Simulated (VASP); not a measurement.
# Gap of Cu2O (Cuprite), level by level, part 4 of 6

Aim: compute the gap of Cu2O (Cuprite) from the cheapest level upwards and hold each value against experiment. The start is a cell from a database of measured crystal structures.

VASP 6.6.1, plane waves and PAW; the level of theory is named at each step.

So far, least gap on mesh and path (eV): step 2 (bands, level LDA) 0.545; step 4 (bands, level PBE) 0.539; step 5 (bands, level r2SCAN) 0.766; step 6 (bands, level TB-mBJ) 0.800; step 7 (bands, level BLYP) 0.668.

The database entry behind the starting cell differs from later determinations by our own check (0.1 to 0.3 % short, probably kX units), so it need not match the best structure at ambient conditions.

## (8) Bands with AM05

This step: AM05; plane waves and PAW (Cu, O) (VASP 6.6.1).

AM05 is built from the electron gas and the surface model, and does well on lattice constants.

Input file INCAR:

```
SYSTEM = Cu2O
PREC = Accurate
ENCUT = 520
EDIFF = 1E-06
NELM = 100
ISMEAR = 0
SIGMA = 0.02
LREAL = .FALSE.
ALGO = Normal
GGA = AM
NBANDS = 44
LASPH = .TRUE.
LORBIT = 11
LWAVE = .FALSE.
LCHARG = .FALSE.
KPAR = 2
NCORE = 4
```

Input file POSCAR:

```
Cu2O
1.0
    4.2600000000      0.0000000000      0.0000000000
    0.0000000000      4.2600000000      0.0000000000
    0.0000000000      0.0000000000      4.2600000000
Cu O
4 2
Direct
    0.2500000000      0.2500000000      0.2500000000
    0.2500000000      0.7500000000      0.7500000000
    0.7500000000      0.7500000000      0.2500000000
    0.7500000000      0.2500000000      0.7500000000
    0.0000000000      0.0000000000      0.0000000000
    0.5000000000      0.5000000000      0.5000000000
```

Input file KPOINTS:

```
Automatic mesh
0
Gamma
3 3 3
0 0 0
```

Input file KPOINTS_OPT:

```
Line mode
16
Line-mode
Reciprocal
  0.00000000   0.00000000   0.00000000 GAMMA
  0.00000000   0.50000000   0.00000000 X

  0.00000000   0.50000000   0.00000000 X
  0.50000000   0.50000000   0.00000000 M

  0.50000000   0.50000000   0.00000000 M
  0.00000000   0.00000000   0.00000000 GAMMA

  0.00000000   0.00000000   0.00000000 GAMMA
  0.50000000   0.50000000   0.50000000 R

  0.50000000   0.50000000   0.50000000 R
  0.00000000   0.50000000   0.00000000 X

  0.50000000   0.50000000   0.00000000 M
  0.50000000   0.50000000   0.50000000 R
```

PAW data sets: Cu and O (PBE family, release 64).

Launch:

```console
$ mpirun -np 8 vasp_std
```

Numbers of over 12 decimals in the logs are rounded to 6 here.

Output:

```text
[... set-up lines as in an earlier step ...]
 entering main loop
       N       E                     dE             d eps       ncg     rms          rms(c)
DAV:   1     0.557544849193E+03    0.55754E+03   -0.23492E+04   352   0.197E+03
DAV:   2     0.653462961507E+02   -0.49220E+03   -0.45511E+03   352   0.406E+02
DAV:   3    -0.287239147190E+02   -0.94070E+02   -0.88052E+02   392   0.190E+02
DAV:   4    -0.343872776835E+02   -0.56634E+01   -0.55769E+01   476   0.543E+01
[...]
DAV:  12    -0.285137781054E+02    0.10681E-03   -0.30104E-04   456   0.188E-01    0.160E-02
DAV:  13    -0.285137815736E+02   -0.34682E-05   -0.68703E-05   480   0.952E-02    0.623E-03
DAV:  14    -0.285137814013E+02    0.17231E-06   -0.47355E-06   348   0.323E-02
   1 F= -.28513781E+02 E0= -.28513781E+02  d E =-.107994E-18
 Start KPOINTS_OPT (optional k-point list driver)
k-point batch [1-4\96]
       N       E                     dE             ncg
DAV:   1     0.241044947303E+04    0.20751E+04      360
DAV:   2     0.513652698035E+03   -0.18968E+04      352
DAV:   3     0.148837000333E+03   -0.36482E+03      404
DAV:   4     0.125637056579E+03   -0.23200E+02      488
DAV:   5     0.125377615393E+03   -0.25944E+00      428
DAV:   6     0.125373128324E+03   -0.44871E-02      484
DAV:   7     0.125373034929E+03   -0.93394E-04      460
DAV:   8     0.125373032184E+03   -0.27455E-05      428
DAV:   9     0.125373032054E+03   -0.12950E-06      292
[...]
k-point batch [93-96\96]
       N       E                     dE             ncg
DAV:   1     0.235772157083E+04   -0.56080E+04      360
DAV:   2     0.478836902438E+03   -0.18789E+04      352
DAV:   3     0.131311933576E+03   -0.34752E+03      368
DAV:   4     0.113959381498E+03   -0.17353E+02      480
DAV:   5     0.113762195631E+03   -0.19719E+00      432
DAV:   6     0.113757854535E+03   -0.43411E-02      460
DAV:   7     0.113757718819E+03   -0.13572E-03      432
DAV:   8     0.113757711674E+03   -0.71440E-05      364
DAV:   9     0.113757711279E+03   -0.39542E-06      328
```

Elapsed: 44 s, on 8 MPI ranks of Intel Xeon Platinum 8488C (Sapphire Rapids), shared host; peak memory 1.1 GiB.

OUTCAR, selected parts (step 8):

```text
  Total       -0.7509577     -0.7509577     -0.7509577      0.0000000      0.0000000      0.0000000
  in kB      -15.5631412    -15.5631412    -15.5631412      0.0000000      0.0000000      0.0000000
  external PRESSURE =     -15.5631412 kB  Pullay stress =       0.0000000 kB

 POSITION                                       TOTAL-FORCE (eV/Angst)
 -----------------------------------------------------------------------------------
      1.06500      1.06500      1.06500         0.000000     -0.000000     -0.000000
      1.06500      3.19500      3.19500        -0.000000      0.000000     -0.000000
      3.19500      3.19500      1.06500         0.000000     -0.000000      0.000000
      3.19500      1.06500      3.19500        -0.000000     -0.000000      0.000000
      0.00000      0.00000      0.00000         0.000000      0.000000      0.000000
      2.13000      2.13000      2.13000         0.000000      0.000000     -0.000000
 -----------------------------------------------------------------------------------
    total drift:                               -0.000000      0.000000      0.000000

  FREE ENERGIE OF THE ION-ELECTRON SYSTEM (eV)
  ---------------------------------------------------
  free  energy   TOTEN  =       -28.5137814013 eV

  energy  without entropy=      -28.5137814013  energy(sigma->0) =      -28.51378140

[... 2 parts as in an earlier step ...]

[... 1 further part left out ...]
[key lines of the parts left out:]
E-fermi :   4.8053
```

Electronic bands along the path, in eV, zero at the valence-band top; v1 is the highest filled band, c1 the lowest empty one:

```csv
point,v4,v3,v2,v1,c1,c2,c3,c4
Γ,-1.58,0.00,0.00,0.00,0.51,1.19,1.19,7.93
0.47 of the way,-1.57,-1.28,-0.13,-0.13,0.98,2.01,2.50,7.16
X,-1.19,-1.19,-0.40,-0.40,2.25,2.25,4.20,4.20
0.53 of the way,-1.24,-1.24,-0.56,-0.56,2.20,2.20,3.87,3.87
M,-1.20,-1.20,-0.66,-0.66,1.88,1.88,3.83,3.83
0.53 of the way,-1.52,-1.21,-0.55,-0.25,1.36,2.48,3.04,5.62
Γ,-1.58,0.00,0.00,0.00,0.51,1.19,1.19,7.93
0.53 of the way,-1.44,-0.85,-0.85,-0.54,1.97,3.16,3.16,4.42
R,-1.02,-0.57,-0.57,-0.57,2.42,2.42,2.42,4.87
0.53 of the way,-1.32,-1.11,-0.68,-0.57,2.30,2.81,3.14,4.44
X,-1.19,-1.19,-0.40,-0.40,2.25,2.25,4.20,4.20
jump to M,-1.20,-1.20,-0.66,-0.66,1.88,1.88,3.83,3.83
0.47 of the way,-0.98,-0.98,-0.86,-0.60,1.71,3.34,3.35,3.35
R,-1.02,-0.57,-0.57,-0.57,2.42,2.42,2.42,4.87
```

Of the projections kept (Cu, O), the largest for each band there; the rest of the weight can lie on other orbitals:

```
point       v4       v3       v2       v1       c1       c2       c3       c4
    Γ  Cu 1.00  Cu 0.86  Cu 0.86  Cu 0.86  Cu 0.87  Cu 1.00  Cu 1.00  Cu 0.63
    X  Cu 0.84  Cu 0.84  Cu 0.87  Cu 0.87  Cu 0.64  Cu 0.64  Cu 1.00  Cu 1.00
    M  Cu 0.84  Cu 0.84  Cu 0.87  Cu 0.87  Cu 0.88  Cu 0.88  Cu 0.51  Cu 0.51
    Γ  Cu 1.00  Cu 0.86  Cu 0.86  Cu 0.86  Cu 0.87  Cu 1.00  Cu 1.00  Cu 0.63
    R  Cu 0.97  Cu 0.92  Cu 0.92  Cu 0.92  Cu 0.54  Cu 0.54  Cu 0.54  Cu 0.63
    X  Cu 0.84  Cu 0.84  Cu 0.87  Cu 0.87  Cu 0.64  Cu 0.64  Cu 1.00  Cu 1.00
```

The gap is 0.51 eV, direct at Γ. Against LDA that is -0.03 eV; the cost is about the same. The direct gap lies -1.66 eV from the measured 2.17 eV.

## (9) Starting orbitals for the hybrid

This step: PBE; plane waves and PAW (Cu, O) (VASP 6.6.1).

A hybrid converges badly from random orbitals, so a cheap semilocal run writes a WAVECAR on the same mesh first.

Input file INCAR:

```
SYSTEM = Cu2O
PREC = Accurate
ENCUT = 520
EDIFF = 1E-05
NELM = 100
ISMEAR = 0
SIGMA = 0.02
LREAL = .FALSE.
ALGO = Normal
GGA = PE
NBANDS = 34
LASPH = .TRUE.
LORBIT = 11
LWAVE = .TRUE.
LCHARG = .FALSE.
KPAR = 2
NCORE = 4
```

POSCAR is that of step 8.

KPOINTS is that of step 8.

Launch:

```console
$ mpirun -np 8 vasp_std
```

Output:

```text
[... set-up lines as in an earlier step ...]
 entering main loop
       N       E                     dE             d eps       ncg     rms          rms(c)
DAV:   1     0.532711324684E+03    0.53271E+03   -0.25415E+04   272   0.259E+03
DAV:   2     0.597567673349E+02   -0.47295E+03   -0.45845E+03   272   0.475E+02
DAV:   3    -0.275933820769E+02   -0.87350E+02   -0.83925E+02   392   0.224E+02
DAV:   4    -0.332831970948E+02   -0.56898E+01   -0.56283E+01   412   0.621E+01
DAV:   5    -0.333392139556E+02   -0.56017E-01   -0.55954E-01   366   0.790E+00    0.184E+01
DAV:   6    -0.302694148144E+02    0.30698E+01   -0.59297E+01   362   0.144E+02    0.122E+01
DAV:   7    -0.271539087548E+02    0.31155E+01   -0.14651E+01   338   0.915E+01    0.325E+00
DAV:   8    -0.272490955344E+02   -0.95187E-01   -0.17717E+00   334   0.790E+00    0.165E+00
DAV:   9    -0.272253988042E+02    0.23697E-01   -0.90291E-02   364   0.429E+00    0.573E-01
DAV:  10    -0.272207438763E+02    0.46549E-02   -0.35974E-02   366   0.291E+00    0.289E-01
DAV:  11    -0.272196432347E+02    0.11006E-02   -0.78571E-03   404   0.108E+00    0.822E-02
DAV:  12    -0.272195448445E+02    0.98390E-04   -0.11074E-03   382   0.354E-01    0.197E-02
DAV:  13    -0.272195590602E+02   -0.14216E-04   -0.13509E-04   326   0.166E-01    0.944E-03
DAV:  14    -0.272195576485E+02    0.14116E-05   -0.10806E-05   154   0.731E-02
   1 F= -.27219558E+02 E0= -.27219558E+02  d E =-.193583E-14
 writing wavefunctions
```

The job ended after 6.6 s (8 MPI ranks; peak memory 0.99 GiB; 34 s of CPU time).

From OUTCAR (step 9):

```text
   k-points           NKPTS =      4   k-points in BZ     NKDIM =      4   number of bands    NBANDS=     34

   NELECT =      56.0000    total number of electrons

 E-fermi :   4.8913

 k-point     1 :       0.0000    0.0000    0.0000
  band No.  band energies     occupation
    ...
     24       3.2065      2.00000
     25       3.2065      2.00000
     26       4.7870      2.00000
     27       4.7870      2.00000
     28       4.7870      2.00000
     29       5.3261      0.00000
     30       6.0269      0.00000
     31       6.0269      0.00000
     32      12.7335      0.00000
     33      12.7335      0.00000
    ...

  Total        2.1229458      2.1229458      2.1229458      0.0000000      0.0000000     -0.0000000
  in kB       43.9967600     43.9967600     43.9967600      0.0000000      0.0000000     -0.0000000
  external PRESSURE =      43.9967600 kB  Pullay stress =       0.0000000 kB

 POSITION                                       TOTAL-FORCE (eV/Angst)
 -----------------------------------------------------------------------------------
      1.06500      1.06500      1.06500         0.000000     -0.000000      0.000000
      1.06500      3.19500      3.19500         0.000000     -0.000000     -0.000000
      3.19500      3.19500      1.06500        -0.000000      0.000000      0.000000
      3.19500      1.06500      3.19500         0.000000      0.000000      0.000000
      0.00000      0.00000      0.00000        -0.000000      0.000000     -0.000000
      2.13000      2.13000      2.13000        -0.000000     -0.000000      0.000000
 -----------------------------------------------------------------------------------
    total drift:                               -0.000000      0.000000      0.000000

  FREE ENERGIE OF THE ION-ELECTRON SYSTEM (eV)
  ---------------------------------------------------
  free  energy   TOTEN  =       -27.2195576485 eV

  energy  without entropy=      -27.2195576485  energy(sigma->0) =      -27.21955765

[... 8 parts as in an earlier step ...]

[... 6 further parts left out ...]
```

The gap is read on the k-mesh alone, so it is an upper bound where the band edges lie off the mesh.

A gap read on the k-mesh alone can miss the band edges.

This step gave:

```
bands                          : 34
free energy (TOTEN)            : -27.22 eV
Fermi energy                   : 4.891 eV
pressure                       : 4.400 GPa
gap on the k-mesh              : 0.5391 eV
least direct gap on the k-mesh : 0.5391 eV
```

## (10) Bands with HSE06

This step: HSE06; plane waves and PAW (Cu, O) (VASP 6.6.1).

HSE06 mixes in a quarter of exact exchange at short range, at far higher cost; in semiconductors this cures much of the gap error, while metals seldom gain.

Input file INCAR:

```
SYSTEM = Cu2O
PREC = Accurate
ENCUT = 520
EDIFF = 1E-06
NELM = 100
ISMEAR = 0
SIGMA = 0.02
LREAL = .FALSE.
ALGO = Normal
LHFCALC = .TRUE.
AEXX = 0.25
GGA = PE
HFSCREEN = 0.2
LASPH = .TRUE.
NBANDS = 34
PRECFOCK = Fast
LORBIT = 11
LWAVE = .FALSE.
LCHARG = .FALSE.
KPAR = 2
```

POSCAR is that of step 9.

KPOINTS is that of step 9.

Edit KPOINTS_OPT of step 8 so:

```diff
@@ -1,3 +1,3 @@
 Line mode
-16
+6
 Line-mode
```

The WAVECAR or CHGCAR of an earlier step is read.

Launch:

```console
$ mpirun -np 8 vasp_std
```

Output:

```text
[banner, memory and clock lines left out]
running    8 mpi-ranks, on    1 nodes
[...]
|                                                                             |
|           W    W    AA    RRRRR   N    N  II  N    N   GGGG   !!!           |
|           W    W   A  A   R    R  NN   N  II  NN   N  G    G  !!!           |
|           W    W  A    A  R    R  N N  N  II  N N  N  G       !!!           |
|           W WW W  AAAAAA  RRRRR   N  N N  II  N  N N  G  GGG   !            |
|           WW  WW  A    A  R   R   N   NN  II  N   NN  G    G                |
|           W    W  A    A  R    R  N    N  II  N    N   GGGG   !!!           |
|                                                                             |
|     For optimal performance we recommend to set                             |
|       NCORE = 2 up to number-of-cores-per-socket                            |
|     NCORE specifies how many cores store one orbital (NPAR=cpu/NCORE).      |
|     This setting can greatly improve the performance of VASP for DFT.       |
[...]
1 F= -.31697473E+02 E0= -.31697473E+02  d E =-.750296E-34
 Start KPOINTS_OPT (optional k-point list driver)
k-point batch [1-4\36]
       N       E                     dE             ncg
DAV:   1     0.243165988423E+04    0.12655E+04      288
DAV:   2     0.205908555475E+03   -0.22258E+04      288
DAV:   3    -0.178904598355E+03   -0.38481E+03      348
DAV:   4    -0.215570426843E+03   -0.36666E+02      408
DAV:   5    -0.216793149457E+03   -0.12227E+01      408
DAV:   6    -0.216807072445E+03   -0.13923E-01      424
DAV:   7    -0.216807330876E+03   -0.25843E-03      416
DAV:   8    -0.216807338705E+03   -0.78288E-05      320
DAV:   9    -0.216807339023E+03   -0.31847E-06      280
[...]
k-point batch [33-36\36]
       N       E                     dE             ncg
DAV:   1     0.237417921140E+04   -0.55486E+04      288
DAV:   2     0.163040186113E+03   -0.22111E+04      292
DAV:   3    -0.194357292567E+03   -0.35740E+03      376
DAV:   4    -0.224495557902E+03   -0.30138E+02      376
DAV:   5    -0.225146661422E+03   -0.65110E+00      364
DAV:   6    -0.225153724751E+03   -0.70633E-02      384
DAV:   7    -0.225153866134E+03   -0.14138E-03      392
DAV:   8    -0.225153870637E+03   -0.45029E-05      264
DAV:   9    -0.225153870810E+03   -0.17266E-06      184
```

Elapsed: 13 min, on 8 MPI ranks; peak memory 2 GiB; 85 min of CPU time.

OUTCAR, selected parts (step 10):

```text
 POSITION                                       TOTAL-FORCE (eV/Angst)
 -----------------------------------------------------------------------------------
      1.06500      1.06500      1.06500         0.000000     -0.000000     -0.000000
      1.06500      3.19500      3.19500        -0.000000      0.000000      0.000000
      3.19500      3.19500      1.06500         0.000000     -0.000000      0.000000
      3.19500      1.06500      3.19500         0.000000      0.000000      0.000000
      0.00000      0.00000      0.00000        -0.000000      0.000000     -0.000000
      2.13000      2.13000      2.13000        -0.000000      0.000000     -0.000000
 -----------------------------------------------------------------------------------
    total drift:                                0.000248      0.000008      0.000145

  FREE ENERGIE OF THE ION-ELECTRON SYSTEM (eV)
  ---------------------------------------------------
  free  energy   TOTEN  =       -31.6974728414 eV

  energy  without entropy=      -31.6974728414  energy(sigma->0) =      -31.69747284

[... 1 part as in an earlier step ...]

[... 2 further parts left out ...]
[key lines of the parts left out:]
E-fermi :   3.9244
```

The k-mesh is coarse for exact exchange; levels may shift by about 0.1 eV on a finer one.

The electronic bands at the labelled points (eV, zero at the valence-band top; v1 is the highest filled band, c1 the lowest empty one):

```
          point     v4     v3     v2     v1    c1    c2    c3     c4
              Γ  -2.26   0.00   0.00   0.00  2.05  2.54  2.54  10.12
0.40 of the way  -2.28  -1.09  -0.09  -0.09  2.43  3.14  3.67   9.29
              X  -1.72  -1.72  -0.32  -0.32  3.86  3.86  5.68   5.68
0.60 of the way  -1.78  -1.78  -0.57  -0.57  3.70  3.70  5.49   5.49
              M  -1.75  -1.75  -0.69  -0.69  3.40  3.40  5.54   5.54
0.60 of the way  -2.15  -1.25  -0.52  -0.17  2.74  3.72  4.20   7.88
              Γ  -2.26   0.00   0.00   0.00  2.05  2.54  2.54  10.12
0.60 of the way  -1.72  -1.02  -1.02  -0.59  3.76  4.62  4.62   5.91
              R  -0.90  -0.76  -0.76  -0.76  3.86  3.86  3.86   6.83
0.60 of the way  -1.89  -1.59  -0.59  -0.52  3.85  4.31  4.76   6.10
              X  -1.72  -1.72  -0.32  -0.32  3.86  3.86  5.68   5.68
      jump to M  -1.75  -1.75  -0.69  -0.69  3.40  3.40  5.54   5.54
0.40 of the way  -1.39  -1.39  -0.74  -0.74  3.09  4.76  5.05   5.05
              R  -0.90  -0.76  -0.76  -0.76  3.86  3.86  3.86   6.83
```

Of the projections kept (Cu, O), the largest for each band there; the rest of the weight can lie on other orbitals:

| point | v4 | v3 | v2 | v1 | c1 | c2 | c3 | c4 |
| --- | --- | --- | --- | --- | --- | --- | --- | --- |
| Γ | Cu 1.00 | Cu 0.86 | Cu 0.86 | Cu 0.86 | Cu 0.86 | Cu 1.00 | Cu 1.00 | Cu 0.64 |
| X | Cu 0.79 | Cu 0.79 | Cu 0.86 | Cu 0.86 | Cu 0.65 | Cu 0.65 | Cu 1.00 | Cu 1.00 |
| M | Cu 0.79 | Cu 0.79 | Cu 0.86 | Cu 0.86 | Cu 0.89 | Cu 0.89 | Cu 0.53 | Cu 0.53 |
| Γ | Cu 1.00 | Cu 0.86 | Cu 0.86 | Cu 0.86 | Cu 0.86 | Cu 1.00 | Cu 1.00 | Cu 0.64 |
| R | Cu 0.98 | Cu 0.91 | Cu 0.91 | Cu 0.91 | Cu 0.57 | Cu 0.57 | Cu 0.57 | Cu 0.65 |
| X | Cu 0.79 | Cu 0.79 | Cu 0.86 | Cu 0.86 | Cu 0.65 | Cu 0.65 | Cu 1.00 | Cu 1.00 |

The gap is 2.05 eV, direct at Γ. Against LDA that is +1.51 eV; this run took 20 times the core time, on fewer points of the path. The direct gap lies -0.12 eV from the measured 2.17 eV.

(Part 4 of 6 ends here.)

[Lines on the potential files, build, host, timing and source positions are cut from VASP's logs without a mark.]

[Logs are printed without paths, hosts, clocks, repeated set-up lines and the standing remarks that a program may print on its own settings, such as how far it seeks lower states.]

[Hosts, paths, dates, database ids (printed as entryN), source tags and the programs' standing remarks are cut or masked in the printed files.]

[A measured line is paired with the nearest computed mode of its activity, which favours agreement.]

[In band tables of VASP the shares of atoms and orbitals are scaled to a sum of 1 inside the atoms' spheres.]
